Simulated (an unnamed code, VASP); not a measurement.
# SnSe2 in two plane-wave programs, part 2 of 2

One calculation is typed for both programs; each brings its own data sets. How far apart do they land? The structure shown comes from an earlier run, which isn't shown and may have moved the atoms alone.

VASP 6.6.1 and the unnamed code.

So far: The starting structure; the unnamed code: elastic constants, LDA.

## (3) VASP: elastic constants, LDA

Level of this step: LDA; plane waves and PAW (Sn_d, Se) (VASP).

The same cell, functional (in two slightly different forms), mesh and smearing now go to VASP, with its own data sets.

Lines of VASP's logs that name or quote its potential files are left out.

File INCAR:

```
SYSTEM = SnSe2
PREC = Accurate
ENCUT = 500
EDIFF = 1E-08
NELM = 120
ISMEAR = 0
SIGMA = 0.02
LREAL = .FALSE.
ALGO = Normal
GGA = CA
NBANDS = 19
LORBIT = 11
LWAVE = .FALSE.
LCHARG = .FALSE.
ISIF = 3
IBRION = 6
NFREE = 2
POTIM = 0.015
NSW = 1
LASPH = .TRUE.
GGA_COMPAT = .FALSE.
EFERMI = MIDGAP
KPAR = 2
KBLOWUP = .FALSE.
```

File POSCAR:

```
SnSe2
1.0
    3.8000860563      0.0000000000      0.0000000000
   -1.9000430281      3.2909710614      0.0000000000
    0.0000000000      0.0000000000      5.8903685374
Sn Se
1 2
Direct
    0.0000000000      0.0000000000      0.0000000000
    0.3333333333      0.6666666667      0.2676467378
    0.6666666667      0.3333333333      0.7323532622
```

File KPOINTS:

```
Automatic mesh
0
Gamma
12 12 6
0 0 0
```

PAW data sets: Sn_d and Se (LDA family, release 64).

Command:

```console
> mpirun -np 2 vasp_std
```

Numbers of over 12 decimals in the logs are rounded to 6 here.

What it wrote:

```text
[banner, memory and clock lines left out]
running    2 mpi-ranks, on    1 nodes
 distrk:  each k-point on    1 cores,    2 groups
 distr:  one band on    1 cores,    1 groups

 POSCAR found type information on POSCAR SnSe
 POSCAR found :  2 types and       3 ions
 LDA part: xc-table for (Slater(with rela. corr.)+CA(PZ))
 , standard interpolation
 POSCAR, INCAR and KPOINTS ok, starting setup
 FFT: planning ... GRIDC
 FFT: planning ... GRID_SOFT
 FFT: planning ... GRID
 WAVECAR not read
 WARNING: random wavefunctions but no delay for mixing, default for NELMDL
 entering main loop
       N       E                     dE             d eps       ncg     rms          rms(c)
DAV:   1     0.196507585372E+03    0.19651E+03   -0.12032E+04  3859   0.154E+03
DAV:   2     0.837905782271E+01   -0.18813E+03   -0.18186E+03  4091   0.383E+02
DAV:   3    -0.133055436136E+02   -0.21685E+02   -0.21166E+02  4660   0.115E+02
DAV:   4    -0.140639017353E+02   -0.75836E+00   -0.75655E+00  4506   0.222E+01
DAV:   5    -0.140809892620E+02   -0.17088E-01   -0.17086E-01  5025   0.354E+00    0.531E+00
DAV:   6    -0.138286756960E+02    0.25231E+00   -0.49067E-01  5597   0.750E+00    0.338E+00
DAV:   7    -0.137977689558E+02    0.30907E-01   -0.14011E-01  4339   0.234E+00    0.965E-01
DAV:   8    -0.137946505382E+02    0.31184E-02   -0.98281E-03  4897   0.966E-01    0.269E-01
DAV:   9    -0.137944129290E+02    0.23761E-03   -0.11194E-03  4142   0.239E-01    0.787E-02
DAV:  10    -0.137944116354E+02    0.12937E-05   -0.90619E-05  4397   0.635E-02    0.287E-02
DAV:  11    -0.137944134038E+02   -0.17684E-05   -0.10312E-05  4034   0.196E-02    0.459E-03
DAV:  12    -0.137944131522E+02    0.25156E-06   -0.90724E-07  4730   0.644E-03    0.407E-03
DAV:  13    -0.137944132127E+02   -0.60459E-07   -0.25117E-07  4195   0.412E-03    0.143E-03
DAV:  14    -0.137944132016E+02    0.11124E-07   -0.40953E-08  4100   0.127E-03    0.420E-04
DAV:  15    -0.137944132019E+02   -0.31059E-09   -0.34831E-09  2119   0.417E-04
   1 F= -.13794413E+02 E0= -.13794413E+02  d E =-.682071E-12
[... from here on, the cycles between the ionic steps are left out ...]
   2 F= -.13789618E+02 E0= -.13789617E+02  d E =-.557405E-06
   3 F= -.13786405E+02 E0= -.13786405E+02  d E =-.513688E-12
  13 F= -.13792524E+02 E0= -.13792524E+02  d E =-.586969E-10
  14 F= -.13793826E+02 E0= -.13793826E+02  d E =-.664671E-12
  15 F= -.13793826E+02 E0= -.13793826E+02  d E =-.664328E-12
  16 F= -.13792776E+02 E0= -.13792776E+02  d E =-.787728E-12
  17 F= -.13792776E+02 E0= -.13792776E+02  d E =-.787696E-12
  18 F= -.13794001E+02 E0= -.13794001E+02  d E =-.267201E-11
  19 F= -.13794001E+02 E0= -.13794001E+02  d E =-.267113E-11
  20 F= -.13793896E+02 E0= -.13793896E+02  d E =-.127974E-09
 Finite differences progress:
  Degree of freedom:  10/ 10
  Displacement:        1/  2
  Total:              19/ 20
 bond charge predicted
       N       E                     dE             d eps       ncg     rms          rms(c)
DAV:   1    -0.137911869683E+02    0.27087E-02   -0.74630E-01  3818   0.362E+00    0.293E-01
DAV:   2    -0.137931015231E+02   -0.19146E-02   -0.26961E-02  4259   0.883E-01    0.631E-02
DAV:   3    -0.137930712742E+02    0.30249E-04   -0.81847E-04  4640   0.170E-01    0.422E-02
DAV:   4    -0.137930420583E+02    0.29216E-04   -0.50960E-05  4514   0.422E-02    0.201E-02
DAV:   5    -0.137930341627E+02    0.78956E-05   -0.22531E-05  4416   0.262E-02    0.742E-03
DAV:   6    -0.137930340716E+02    0.91047E-07   -0.20751E-06  4869   0.938E-03    0.561E-03
DAV:   7    -0.137930340085E+02    0.63168E-07   -0.63010E-07  4088   0.424E-03    0.141E-03
DAV:   8    -0.137930340066E+02    0.18385E-08   -0.88210E-08  4377   0.167E-03
  21 F= -.13793034E+02 E0= -.13793034E+02  d E =-.202259E-14
 Finite differences progress:
  Degree of freedom:  10/ 10
  Displacement:        2/  2
  Total:              20/ 20
```

Hardware: 2 MPI ranks of Intel Xeon 6975P-C (Granite Rapids), shared host.

Parts of OUTCAR (step 3):

```text
ion  position               nearest neighbor table
   1  0.000  0.000  0.000-   2 2.70   3 2.70   3 2.70   2 2.70   3 2.70   2 2.70
   2  0.333  0.667  0.268-   1 2.70   1 2.70   1 2.70
   3  0.667  0.333  0.732-   1 2.70   1 2.70   1 2.70

  LATTYP: Found a hexagonal cell.
 ALAT       =     3.8000860563
 C/A-ratio  =     1.5500618802

 Subroutine GETGRP returns: Found 12 space group operations
 (whereof 12 operations were pure point group operations)

The static configuration has the point symmetry D_3d.

 Found    100 irreducible k-points:

   k-points           NKPTS =    100   k-points in BZ     NKDIM =    100   number of bands    NBANDS=     19

   dimension x,y,z NGX =    28 NGY =   28 NGZ =   48
   dimension x,y,z NGXF=    56 NGYF=   56 NGZF=   96

   ENCUT  =  500.0 eV  36.75 Ry    6.06 a.u.   6.93  6.93 10.74*2*pi/ulx,y,z

   NELECT =      26.0000    total number of electrons

 k-points in reciprocal lattice and weights: Automatic mesh
   0.00000000  0.00000000  0.00000000       0.001
   0.08333333 -0.00000000  0.00000000       0.007
   0.16666667  0.00000000  0.00000000       0.007
   0.25000000  0.00000000  0.00000000       0.007
   0.33333333  0.00000000  0.00000000       0.007
   0.41666667  0.00000000  0.00000000       0.007
   0.50000000  0.00000000  0.00000000       0.003
   0.08333333  0.08333333  0.00000000       0.007
   0.16666667  0.08333333  0.00000000       0.014
[...]
18      12.9332      0.00000
    ...

 k-point     2 :       0.0833   -0.0000    0.0000
  band No.  band energies     occupation
    ...
      9       3.0826      2.00000
     10       3.6319      2.00000
     11       3.8165      2.00000
     12       4.4507      2.00000
     13       4.8672      2.00000
     14       6.1858      0.00000
     15       7.9818      0.00000
     16       8.9746      0.00000
     17       9.3642      0.00000
     18      12.7189      0.00000
    ...

 k-point     3 :       0.1667    0.0000    0.0000
  band No.  band energies     occupation
    ...
      9       1.8567      2.00000
     10       2.9803      2.00000
     11       3.1202      2.00000
     12       4.5882      2.00000
     13       4.7912      2.00000
     14       6.8579      0.00000
     15       8.2438      0.00000
     16       9.2686      0.00000
     17       9.6005      0.00000
     18      11.6819      0.00000
    ...

 k-point     4 :       0.2500    0.0000    0.0000
  band No.  band energies     occupation
    ...
      9       0.9108      2.00000
     10       2.1536      2.00000
     11       2.6459      2.00000
     12       4.4761      2.00000
     13       4.5867      2.00000
     14       6.5979      0.00000
     15       8.4067      0.00000
     16       9.7552      0.00000
     17      10.1233      0.00000
     18      10.9303      0.00000
    ...

  Total        0.1698556      0.1698556      0.3099265      0.0000000      0.0000000     -0.0000000
  in kB        3.6942847      3.6942847      6.7407666      0.0000000      0.0000000     -0.0000000
  external PRESSURE =       4.7097787 kB  Pullay stress =       0.0000000 kB

  energy-cutoff  :      500.00
  volume of cell :       73.66
      direct lattice vectors                 reciprocal lattice vectors
     3.800086056  0.000000000  0.000000000     0.263151935  0.151930841  0.000000000
    -1.900043028  3.290971061  0.000000000     0.000000000  0.303861681  0.000000000
     0.000000000  0.000000000  5.890368537     0.000000000  0.000000000  0.169768664

 POSITION                                       TOTAL-FORCE (eV/Angst)
 -----------------------------------------------------------------------------------
      0.00000      0.00000      0.00000         0.000000     -0.000000     -0.111685
     -0.00000      2.19398      1.56154        -0.000000      0.000000      0.156510
      1.90004      1.09699      4.31383         0.000000      0.000000     -0.044826
 -----------------------------------------------------------------------------------
    total drift:                               -0.000000     -0.000000      0.000077

  FREE ENERGIE OF THE ION-ELECTRON SYSTEM (eV)
  ---------------------------------------------------
  free  energy   TOTEN  =       -13.7930340066 eV

  energy  without entropy=      -13.7930340066  energy(sigma->0) =      -13.79303401

  SYMMETRIZED ELASTIC MODULI (kBar)
 Direction    XX          YY          ZZ          XY          YZ          ZX
 --------------------------------------------------------------------------------
 XX        1237.5559    445.2590    550.1857      0.0000    -72.1102     -0.0000
 YY         445.2590   1237.5559    550.1857      0.0000     72.1102      0.0000
 ZZ         550.1857    550.1857   1196.1458      0.0000     -0.0000     -0.0000
 XY           0.0000      0.0000      0.0000    396.1484      0.0000    -72.1102
 YZ         -72.1102     72.1102      0.0000      0.0000    367.6012      0.0000
 ZX          -0.0000      0.0000     -0.0000    -72.1102      0.0000    367.6012
 --------------------------------------------------------------------------------

 Eigenvectors and eigenvalues of the dynamical matrix
 ----------------------------------------------------

   1 f  =    7.283957 THz    45.766451 2PiTHz  242.966649 cm-1    30.124012 meV
             X         Y         Z           dx          dy          dz
      0.000000  0.000000  0.000000     0.000000   -0.000000   -0.755122
     -0.000000  2.193981  1.576538     0.000000   -0.000000    0.463568
      1.900043  1.096990  4.313831    -0.000000    0.000000    0.463568

   2 f  =    5.449626 THz    34.241008 2PiTHz  181.779946 cm-1    22.537831 meV
             X         Y         Z           dx          dy          dz
      0.000000  0.000000  0.000000     0.000000   -0.000000   -0.000000
     -0.000000  2.193981  1.576538     0.000000   -0.000000    0.707107
      1.900043  1.096990  4.313831    -0.000000    0.000000   -0.707107

   3 f  =    4.387457 THz    27.567204 2PiTHz  146.349808 cm-1    18.145055 meV
             X         Y         Z           dx          dy          dz
      0.000000  0.000000  0.000000     0.214053    0.724101   -0.000000
     -0.000000  2.193981  1.576538    -0.131425   -0.444586    0.000000
      1.900043  1.096990  4.313831    -0.131425   -0.444586    0.000000

   4 f  =    4.387457 THz    27.567204 2PiTHz  146.349808 cm-1    18.145055 meV
             X         Y         Z           dx          dy          dz
      0.000000  0.000000  0.000000    -0.724101    0.214053   -0.000000
     -0.000000  2.193981  1.576538     0.444586   -0.131425    0.000000
      1.900043  1.096990  4.313831     0.444586   -0.131425   -0.000000

   5 f  =    3.833659 THz    24.087589 2PiTHz  127.877095 cm-1    15.854732 meV
             X         Y         Z           dx          dy          dz
      0.000000  0.000000  0.000000    -0.000000   -0.000000    0.000000
     -0.000000  2.193981  1.576538     0.200457    0.678098    0.000000
      1.900043  1.096990  4.313831    -0.200457   -0.678098    0.000000

   6 f  =    3.833659 THz    24.087589 2PiTHz  127.877095 cm-1    15.854732 meV
             X         Y         Z           dx          dy          dz
      0.000000  0.000000  0.000000     0.000000    0.000000   -0.000000
     -0.000000  2.193981  1.576538    -0.678098    0.200457    0.000000
      1.900043  1.096990  4.313831     0.678098   -0.200457   -0.000000

   7 f/i=    0.003233 THz     0.020313 2PiTHz    0.107838 cm-1     0.013370 meV
             X         Y         Z           dx          dy          dz
      0.000000  0.000000  0.000000    -0.649701    0.088021    0.000000
     -0.000000  2.193981  1.576538    -0.529087    0.071680    0.000000
      1.900043  1.096990  4.313831    -0.529087    0.071680    0.000000

   8 f/i=    0.003233 THz     0.020313 2PiTHz    0.107838 cm-1     0.013370 meV
             X         Y         Z           dx          dy          dz
      0.000000  0.000000  0.000000    -0.088021   -0.649701    0.000000
     -0.000000  2.193981  1.576538    -0.071680   -0.529087    0.000000
      1.900043  1.096990  4.313831    -0.071680   -0.529087    0.000000

   9 f/i=    0.004864 THz     0.030559 2PiTHz    0.162235 cm-1     0.020115 meV
             X         Y         Z           dx          dy          dz
      0.000000  0.000000  0.000000    -0.000000   -0.000000   -0.655584
     -0.000000  2.193981  1.576538    -0.000000   -0.000000   -0.533952
      1.900043  1.096990  4.313831    -0.000000   -0.000000   -0.533952

 ELASTIC MODULI CONTR FROM IONIC RELAXATION (kBar)
 Direction    XX          YY          ZZ          XY          YZ          ZX
 --------------------------------------------------------------------------------
 XX        -132.9713   -110.4456   -322.5562     -0.0000     53.7372      0.0000
 YY        -110.4456   -132.9713   -322.5562     -0.0000    -53.7372     -0.0000
 ZZ        -322.5562   -322.5562   -854.8505     -0.0000      0.0000      0.0000
 XY          -0.0000     -0.0000     -0.0000    -11.2628     -0.0000     53.7372
 YZ          53.7372    -53.7372      0.0000     -0.0000   -256.3906     -0.0000
 ZX           0.0000     -0.0000      0.0000     53.7372     -0.0000   -256.3908
 --------------------------------------------------------------------------------

 TOTAL ELASTIC MODULI (kBar)
 Direction    XX          YY          ZZ          XY          YZ          ZX
 --------------------------------------------------------------------------------
 XX        1104.5846    334.8134    227.6295      0.0000    -18.3730     -0.0000
 YY         334.8134   1104.5846    227.6295      0.0000     18.3730      0.0000
 ZZ         227.6295    227.6295    341.2953      0.0000      0.0000      0.0000
 XY           0.0000      0.0000      0.0000    384.8856      0.0000    -18.3730
 YZ         -18.3730     18.3730      0.0000      0.0000    111.2106      0.0000
 ZX          -0.0000      0.0000      0.0000    -18.3730      0.0000    111.2104
 --------------------------------------------------------------------------------

 total charge
# of ion       s       p       d       tot
------------------------------------------
    1        1.082   1.062  10.103  12.247
    2        1.492   2.303   0.031   3.826
    3        1.492   2.303   0.031   3.826
--------------------------------------------------
tot          4.066   5.668  10.164  19.898

[... 2 further parts left out ...]
```

CONTCAR:

```
SnSe2
   1.00000000000000
     3.8000860563000001    0.0000000000000000    0.0000000000000000
    -1.9000430281000000    3.2909710614000001    0.0000000000000000
     0.0000000000000000    0.0000000000000000    5.8903685373999997
  Sn              Se
     1     2
Direct
     0.0000000000000000    0.0000000000000000    0.0000000000000000
     0.3333333332999971    0.6666666667000031    0.2651002078325181
     0.6666666667000030    0.3333333332999970    0.7323532622000002
```

Levels, forces or a CONTCAR printed for this step are those of its last displaced cell, not of the structure at rest.

## (4) Differences

Known differences besides the potentials themselves: the two LDA forms differ slightly; the data sets hold 46 valence electrons in the unnamed code (on its PAW soft_1 files) and 26 in VASP; the cutoff is 420 eV in the unnamed code and 500 eV in VASP; VASP's log shows a relativistic correction to its local exchange, the unnamed code's none; VASP takes each elastic constant from one size of strain, the unnamed code from those that its log lists. Total energies have different zeros and are not compared.

The two programs side by side:

| quantity | unnamed code | VASP | difference |
| --- | --- | --- | --- |
| C11 (GPa) | 109.8 | 110.5 | -0.60 % |
| C22 (GPa) | 109.8 | 110.5 | -0.60 % |
| C33 (GPa) | 33.4 | 34.1 | -2.13 % |
| C12 (GPa) | 33.1 | 33.5 | -1.09 % |
| C13 (GPa) | 22.3 | 22.8 | -1.90 % |
| C23 (GPa) | 22.3 | 22.8 | -1.90 % |
| C44 (GPa) | 10.9 | 11.1 | -1.78 % |
| C55 (GPa) | 10.9 | 11.1 | -1.78 % |
| C66 (GPa) | 38.3 | 38.5 | -0.39 % |

## (5) Results

| Item | Value |
| --- | --- |
| difference in C33 (elastic constants, LDA) | -2.1 % |

What this shows: The difference in C33 is -2.1 % (elastic constants, LDA), within the 5 % picked in this series as the mark of a large difference. The data sets hold unlike numbers of valence electrons (46 in the unnamed code and 26 in VASP), so part of the differences may come from the potentials. VASP runs on this material, other cells and data sets included, that failed, so that no pair exists: elastic constants, LDA (crashed). How closely two codes agree says nothing of how well the functional describes the real material.

[Lines on the potential files, build, host, timing and source positions are cut from VASP's logs without a mark.]

[Logs are printed without paths, hosts, clocks, repeated set-up lines and the standing remarks that a program may print on its own settings, such as how far it seeks lower states.]

[Hosts, paths, dates, database ids (printed as entryN), source tags and the programs' standing remarks are cut or masked in the printed files.]

[VASP runs that did not converge can be left out without a line of their own.]
